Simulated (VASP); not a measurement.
# Cr2O3 (Eskolaite) with AM05 + U: from relaxation to properties, part 6 of 10

What structure and properties does AM05 + U give Cr2O3 (Eskolaite), and how near are they to the measured ones? The start is a cell from a database of measured crystal structures.

VASP 6.6.1; AM05, DFT+U (Cr d 5 eV), spin-polarised from a ferromagnetic start; plane waves and PAW (Cr_pv, O).

Still holding for the runs below: The magnetic state follows from one typed start and may not be the lowest. Experiment finds antiferromagnetic order in this phase (below 307 K, arxiv:2307.11956), so this ferromagnetic run describes another state.

So far, gap on the k-mesh (eV): step 3 (full relaxation (AM05 + U)) 2.77. The relaxed cell has a = 5.051, c = 13.663 Å (conventional setting).

### 7. Total and projected DOS (AM05 + U)

Here the states are counted by energy and projected on the atoms. The mesh is finer than in the run before.

Contents of INCAR:

```
SYSTEM = Cr2O3
PREC = Accurate
ENCUT = 520
EDIFF = 1E-06
NELM = 100
ISMEAR = -5
SIGMA = 0.05
LREAL = .FALSE.
ALGO = Normal
GGA = AM
NBANDS = 78
ISPIN = 2
MAGMOM = 3.042 3.042 3.042 3.042 -0.098 -0.098 -0.098 -0.098 -0.098 -0.098
LDAU = .TRUE.
LDAUTYPE = 2
LDAUL = 2 -1
LDAUU = 5 0
LDAUJ = 0 0
LDAUPRINT = 1
LASPH = .TRUE.
LMAXMIX = 4
LORBIT = 11
LWAVE = .FALSE.
LCHARG = .FALSE.
KPAR = 8
NEDOS = 2001
```

Contents of POSCAR:

```
Cr2O3
1.0
    2.5256403865      1.4581791570      4.5542155452
   -2.5256403865      1.4581791570      4.5542155452
    0.0000000000     -2.9163583140      4.5542155452
Cr O
4 6
Direct
    0.3496014528      0.3496014528      0.3496014528
    0.1503985472      0.1503985472      0.1503985472
    0.6503985472      0.6503985472      0.6503985472
    0.8496014528      0.8496014528      0.8496014528
    0.5506155540      0.9493844460      0.2500000000
    0.2500000000      0.5506155540      0.9493844460
    0.9493844460      0.2500000000      0.5506155540
    0.4493844460      0.0506155540      0.7500000000
    0.7500000000      0.4493844460      0.0506155540
    0.0506155540      0.7500000000      0.4493844460
```

Contents of KPOINTS:

```
Automatic mesh
0
Gamma
10 10 10
0 0 0
```

Potentials, in the order of the species: Cr_pv and O (PBE family, release 64).

On the command line:

```console
$ mpirun -np 8 vasp_std
```

Log:

```text
[... set-up lines as in an earlier step ...]
 entering main loop
       N       E                     dE             d eps       ncg     rms          rms(c)
DAV:   1     0.111288592275E+04    0.11129E+04   -0.41791E+04 36888   0.123E+03
DAV:   2     0.179129833281E+02   -0.10950E+04   -0.99915E+03 36256   0.406E+02
DAV:   3    -0.846131395355E+02   -0.10253E+03   -0.97626E+02 40038   0.137E+02
DAV:   4    -0.869386166191E+02   -0.23255E+01   -0.22936E+01 43010   0.209E+01
DAV:   5    -0.869651018208E+02   -0.26485E-01   -0.26383E-01 41964   0.234E+00    0.404E+01
DAV:   6    -0.768070151127E+02    0.10158E+02   -0.43910E+01 43390   0.511E+01    0.281E+01
DAV:   7    -0.775159092282E+02   -0.70889E+00   -0.10291E+01 37372   0.274E+01    0.169E+01
DAV:   8    -0.777605427747E+02   -0.24463E+00   -0.12965E+00 39196   0.445E+00    0.960E+00
DAV:   9    -0.778302918376E+02   -0.69749E-01   -0.16021E-01 38760   0.457E+00    0.180E+00
DAV:  10    -0.778323240457E+02   -0.20322E-02   -0.13178E-01 37980   0.253E+00    0.325E-01
DAV:  11    -0.778335261335E+02   -0.12021E-02   -0.33463E-03 39402   0.301E-01    0.182E-01
DAV:  12    -0.778342665547E+02   -0.74042E-03   -0.53913E-04 37708   0.142E-01    0.130E-01
DAV:  13    -0.778345686932E+02   -0.30214E-03   -0.35874E-04 37776   0.828E-02    0.505E-02
DAV:  14    -0.778345768532E+02   -0.81600E-05   -0.64042E-05 38564   0.545E-02    0.158E-02
DAV:  15    -0.778345780554E+02   -0.12022E-05   -0.73768E-06 35688   0.138E-02    0.527E-03
DAV:  16    -0.778345797137E+02   -0.16582E-05   -0.17933E-06 31906   0.882E-03    0.371E-03
DAV:  17    -0.778345798692E+02   -0.15553E-06   -0.34064E-07 24812   0.273E-03
   1 F= -.77834580E+02 E0= -.77834580E+02  d E =0.000000E+00  mag=    12.0000
```

The job ended after 4.4 min (8 MPI ranks of Intel Xeon Platinum 8375C at 2.90GHz (Ice Lake), shared host; peak memory 9 GiB).

From OUTCAR (step 7):

```text
   k-points           NKPTS =    116   k-points in BZ     NKDIM =    116   number of bands    NBANDS=     78

   NELECT =      84.0000    total number of electrons

atom =   1  type =  1  l = 2

 onsite density matrix

spin component  1

spin component  2

  0.0920  0.0672  0.0000 -0.0125 -0.0000
  0.0672  0.1335  0.0000 -0.0000 -0.0125
  0.0000  0.0000  0.0492  0.0000 -0.0000
 -0.0125 -0.0000  0.0000  0.1335 -0.0672
 -0.0000 -0.0125 -0.0000 -0.0672  0.0920

 occupancies and eigenvectors

  o =  0.0413  v =  0.0000  0.0000  0.0000  0.0000  0.0000  0.7898 -0.5955 -0.0000  0.0003 -0.1467      0.0000  0.0000  0.0000  0.0000  0.0000  0.0000  0.0000  0.0000  0.0000  0.0000
  o =  0.0413  v =  0.0000  0.0000  0.0000  0.0000  0.0000 -0.1467 -0.0003 -0.0000 -0.5955 -0.7898      0.0000  0.0000  0.0000  0.0000  0.0000  0.0000  0.0000  0.0000  0.0000  0.0000
  o =  0.0492  v =  0.0000  0.0000  0.0000  0.0000  0.0000  0.0000  0.0000 -1.0000  0.0000  0.0000      0.0000  0.0000  0.0000  0.0000  0.0000  0.0000  0.0000  0.0000  0.0000  0.0000
  o =  0.1842  v =  0.0000  0.0000  0.0000  0.0000  0.0000 -0.5855 -0.8033 -0.0000 -0.0000  0.1090      0.0000  0.0000  0.0000  0.0000  0.0000  0.0000  0.0000  0.0000  0.0000  0.0000
  o =  0.1842  v =  0.0000  0.0000  0.0000  0.0000  0.0000  0.1090  0.0000 -0.0000 -0.8033  0.5855      0.0000  0.0000  0.0000  0.0000  0.0000  0.0000  0.0000  0.0000  0.0000  0.0000
  o =  0.3203  v =  0.5628  0.8164 -0.0000 -0.0000 -0.1296  0.0000  0.0000  0.0000  0.0000  0.0000      0.0000  0.0000  0.0000  0.0000  0.0000  0.0000  0.0000  0.0000  0.0000  0.0000
  o =  0.3203  v =  0.1296 -0.0000  0.0000 -0.8164  0.5628  0.0000  0.0000  0.0000  0.0000  0.0000      0.0000  0.0000  0.0000  0.0000  0.0000  0.0000  0.0000  0.0000  0.0000  0.0000
  o =  0.9505  v =  0.7955 -0.5776 -0.0000  0.0000 -0.1832  0.0000  0.0000  0.0000  0.0000  0.0000      0.0000  0.0000  0.0000  0.0000  0.0000  0.0000  0.0000  0.0000  0.0000  0.0000
  o =  0.9505  v = -0.1832 -0.0000 -0.0000 -0.5776 -0.7955  0.0000  0.0000  0.0000  0.0000  0.0000      0.0000  0.0000  0.0000  0.0000  0.0000  0.0000  0.0000  0.0000  0.0000  0.0000
  o =  0.9584  v = -0.0000  0.0000 -1.0000  0.0000  0.0000  0.0000  0.0000  0.0000  0.0000  0.0000      0.0000  0.0000  0.0000  0.0000  0.0000  0.0000  0.0000  0.0000  0.0000  0.0000

atom =   2  type =  1  l = 2

 onsite density matrix

spin component  1

spin component  2

 occupancies and eigenvectors

  o =  0.0413  v =  0.0000  0.0000  0.0000  0.0000  0.0000 -0.7898 -0.5955 -0.0000 -0.0003 -0.1467      0.0000  0.0000  0.0000  0.0000  0.0000  0.0000  0.0000  0.0000  0.0000  0.0000
  o =  0.0413  v =  0.0000  0.0000  0.0000  0.0000  0.0000 -0.1467  0.0003  0.0000 -0.5955  0.7898      0.0000  0.0000  0.0000  0.0000  0.0000  0.0000  0.0000  0.0000  0.0000  0.0000
  o =  0.0492  v =  0.0000  0.0000  0.0000  0.0000  0.0000 -0.0000 -0.0000  1.0000  0.0000 -0.0000      0.0000  0.0000  0.0000  0.0000  0.0000  0.0000  0.0000  0.0000  0.0000  0.0000
  o =  0.1842  v =  0.0000  0.0000  0.0000  0.0000  0.0000 -0.5855  0.8033  0.0000  0.0000 -0.1090      0.0000  0.0000  0.0000  0.0000  0.0000  0.0000  0.0000  0.0000  0.0000  0.0000
  o =  0.1842  v =  0.0000  0.0000  0.0000  0.0000  0.0000  0.1090  0.0000  0.0000 -0.8033 -0.5855      0.0000  0.0000  0.0000  0.0000  0.0000  0.0000  0.0000  0.0000  0.0000  0.0000
  o =  0.3203  v =  0.5628 -0.8164  0.0000  0.0000  0.1296  0.0000  0.0000  0.0000  0.0000  0.0000      0.0000  0.0000  0.0000  0.0000  0.0000  0.0000  0.0000  0.0000  0.0000  0.0000
  o =  0.3203  v =  0.1296 -0.0000 -0.0000 -0.8164 -0.5628  0.0000  0.0000  0.0000  0.0000  0.0000      0.0000  0.0000  0.0000  0.0000  0.0000  0.0000  0.0000  0.0000  0.0000  0.0000
  o =  0.9505  v =  0.7955  0.5776  0.0000  0.0000  0.1832  0.0000  0.0000  0.0000  0.0000  0.0000      0.0000  0.0000  0.0000  0.0000  0.0000  0.0000  0.0000  0.0000  0.0000  0.0000
[...]
o =  0.9584  v = -0.0000  0.0000 -1.0000  0.0000  0.0000  0.0000  0.0000  0.0000  0.0000  0.0000      0.0000  0.0000  0.0000  0.0000  0.0000  0.0000  0.0000  0.0000  0.0000  0.0000

atom =   4  type =  1  l = 2

 onsite density matrix

spin component  1

spin component  2

 occupancies and eigenvectors

  o =  0.0413  v =  0.0000  0.0000  0.0000  0.0000  0.0000 -0.7898 -0.5955 -0.0000 -0.0000 -0.1470      0.0000  0.0000  0.0000  0.0000  0.0000  0.0000  0.0000  0.0000  0.0000  0.0000
  o =  0.0413  v =  0.0000  0.0000  0.0000  0.0000  0.0000 -0.1470  0.0000  0.0000 -0.5955  0.7898      0.0000  0.0000  0.0000  0.0000  0.0000  0.0000  0.0000  0.0000  0.0000  0.0000
  o =  0.0492  v =  0.0000  0.0000  0.0000  0.0000  0.0000 -0.0000 -0.0000  1.0000  0.0000 -0.0000      0.0000  0.0000  0.0000  0.0000  0.0000  0.0000  0.0000  0.0000  0.0000  0.0000
  o =  0.1842  v =  0.0000  0.0000  0.0000  0.0000  0.0000 -0.5855  0.8033  0.0000  0.0000 -0.1090      0.0000  0.0000  0.0000  0.0000  0.0000  0.0000  0.0000  0.0000  0.0000  0.0000
  o =  0.1842  v =  0.0000  0.0000  0.0000  0.0000  0.0000  0.1090  0.0000  0.0000 -0.8033 -0.5855      0.0000  0.0000  0.0000  0.0000  0.0000  0.0000  0.0000  0.0000  0.0000  0.0000
  o =  0.3203  v =  0.5628 -0.8164  0.0000 -0.0000  0.1296  0.0000  0.0000  0.0000  0.0000  0.0000      0.0000  0.0000  0.0000  0.0000  0.0000  0.0000  0.0000  0.0000  0.0000  0.0000
  o =  0.3203  v =  0.1296  0.0000 -0.0000 -0.8164 -0.5628  0.0000  0.0000  0.0000  0.0000  0.0000      0.0000  0.0000  0.0000  0.0000  0.0000  0.0000  0.0000  0.0000  0.0000  0.0000
  o =  0.9505  v =  0.7955  0.5776  0.0000  0.0000  0.1832  0.0000  0.0000  0.0000  0.0000  0.0000      0.0000  0.0000  0.0000  0.0000  0.0000  0.0000  0.0000  0.0000  0.0000  0.0000
  o =  0.9505  v =  0.1832 -0.0000 -0.0000  0.5776 -0.7955  0.0000  0.0000  0.0000  0.0000  0.0000      0.0000  0.0000  0.0000  0.0000  0.0000  0.0000  0.0000  0.0000  0.0000  0.0000
  o =  0.9584  v =  0.0000 -0.0000  1.0000  0.0000 -0.0000  0.0000  0.0000  0.0000  0.0000  0.0000      0.0000  0.0000  0.0000  0.0000  0.0000  0.0000  0.0000  0.0000  0.0000  0.0000

 E-fermi :   5.2024

 k-point     2 :       0.1000    0.0000    0.0000
  band No.  band energies     occupation
    ...
     44       4.3822      1.00000
     45       4.7796      1.00000
     46       4.9665      1.00000
     47       5.0265      1.00000
     48       5.1184      1.00000
     49       8.1899      0.00000
     50       8.1913      0.00000
     51       8.2729      0.00000
     52       8.3248      0.00000
     53       9.6216      0.00000
    ...

 k-point     3 :       0.2000    0.0000    0.0000
  band No.  band energies     occupation
    ...
     44       4.4447      1.00000
     45       4.6898      1.00000
     46       4.7826      1.00000
     47       5.0087      1.00000
     48       5.1189      1.00000
     49       8.2365      0.00000
     50       8.2570      0.00000
     51       8.3501      0.00000
     52       8.5102      0.00000
     53       9.5077      0.00000
    ...

  Total        0.0865741      0.0865741      0.0346006     -0.0000000      0.0000000      0.0000000
  in kB        1.3783244      1.3783244      0.5508669     -0.0000000      0.0000000      0.0000000
  external PRESSURE =       1.1025052 kB  Pullay stress =       0.0000000 kB

 POSITION                                       TOTAL-FORCE (eV/Angst)
 -----------------------------------------------------------------------------------
      0.00000      0.00000      4.77648         0.000000      0.000000     -0.007658
      0.00000      0.00000      2.05484         0.000000      0.000000      0.007658
      0.00000      0.00000      8.88617         0.000000      0.000000      0.007658
      0.00000      0.00000     11.60780         0.000000      0.000000     -0.007658
     -1.00715      1.45818      7.96988         0.002164     -0.000000      0.000000
     -0.75925     -1.60130      7.96988        -0.001082      0.001874     -0.000000
      1.76639      0.14313      7.96988        -0.001082     -0.001874     -0.000000
      1.00715     -1.45818      5.69277        -0.002164      0.000000      0.000000
      0.75925      1.60130      5.69277         0.001082     -0.001874     -0.000000
     -1.76639     -0.14313      5.69277         0.001082      0.001874     -0.000000
 -----------------------------------------------------------------------------------
    total drift:                               -0.000000      0.000000      0.000000

  FREE ENERGIE OF THE ION-ELECTRON SYSTEM (eV)
  ---------------------------------------------------
  free  energy   TOTEN  =       -77.8345798692 eV

  energy  without entropy=      -77.8345798692  energy(sigma->0) =      -77.83457987

[... 16 parts as in an earlier step ...]

[... 10 further parts left out ...]
```

Numbers from this step:

```yaml
irreducible_k_points: 116
fermi_energy: 5.202 eV
pressure: 0.1103 GPa
valence_top_at_k: -0.4, 0.2, 0.2
conduction_bottom_at_k: 0.5, 0.5, 0
least_direct_gap_at_k: 0.4, 0.3, 0
gap_on_the_k_mesh: 2.764 eV
least_direct_gap_on_the_k_mesh: 2.843 eV
```

The density of states has structure finer than the step of the table below, so its rows give means over 1 eV, whole bins alone (the curve runs from -12.0 to 3.98 eV). Peaks (eV: height): total up -2.5: 8.50, -1.5: 6.87, -0.9: 8.61, -0.6: 7.95; total down -4.6: 5.47, -2.8: 7.31, -1.9: 6.64, -1.1: 6.25; Cr d up -1.5: 4.17, -1.2: 4.39, -0.9: 4.47, 3.0: 4.92; Cr d down -4.6: 0.476, -3.8: 0.455, -2.8: 1.29, -2.0: 0.513; O p up -2.5: 2.89, -0.9: 2.86, -0.6: 2.75, -0.1: 2.95.

States under -12.0 eV and over 4.0 eV are left out. The density of states by energy, zero at the valence-band top; means over each step; 7 of 8 lines; values in states/eV/cell:

```
energy (eV)  total up  total down  Cr d up  Cr d down  O p up  O p down  Cr s up
         -7         0           0        0          0       0         0        0
         -6      2.95           0    0.930          0    1.02         0    0.169
         -5      3.87        2.58     1.46      0.198    1.33      1.31   0.0776
         -4      3.43        3.70     1.30      0.372    1.38      1.98   0.0475
         -3      4.33        4.75     1.80      0.783    1.64      2.79   0.0555
         -2      6.27        4.68     3.47      0.355    1.82      3.06   0.0571
         -1      6.43        2.32     3.66     0.0929    1.88      1.64   0.0876
          0      2.74           0     1.15          0    1.17         0   0.0158
          1         0           0        0          0       0         0        0
          2         0           0        0          0       0         0        0
          3      3.07           0     2.34          0   0.385         0   0.0154
```

The gap on this mesh is 2.76 eV. In the top eV of the valence band the largest shares in the PAW spheres are Cr d 46 % and O p 39 %. The rest lies in smaller channels or between the spheres.

(Part 6 of 10 ends here.)

[Lines on the potential files, build, host, timing and source positions are cut from VASP's logs without a mark.]

[Logs are printed without paths, hosts, clocks, repeated set-up lines and the standing remarks that a program may print on its own settings, such as how far it seeks lower states.]

[Hosts, paths, dates, database ids (printed as entryN), source tags and the programs' standing remarks are cut or masked in the printed files.]

[A measured line is paired with the nearest computed mode of its activity, which favours agreement.]

[In band tables of VASP the shares of atoms and orbitals are scaled to a sum of 1 inside the atoms' spheres.]
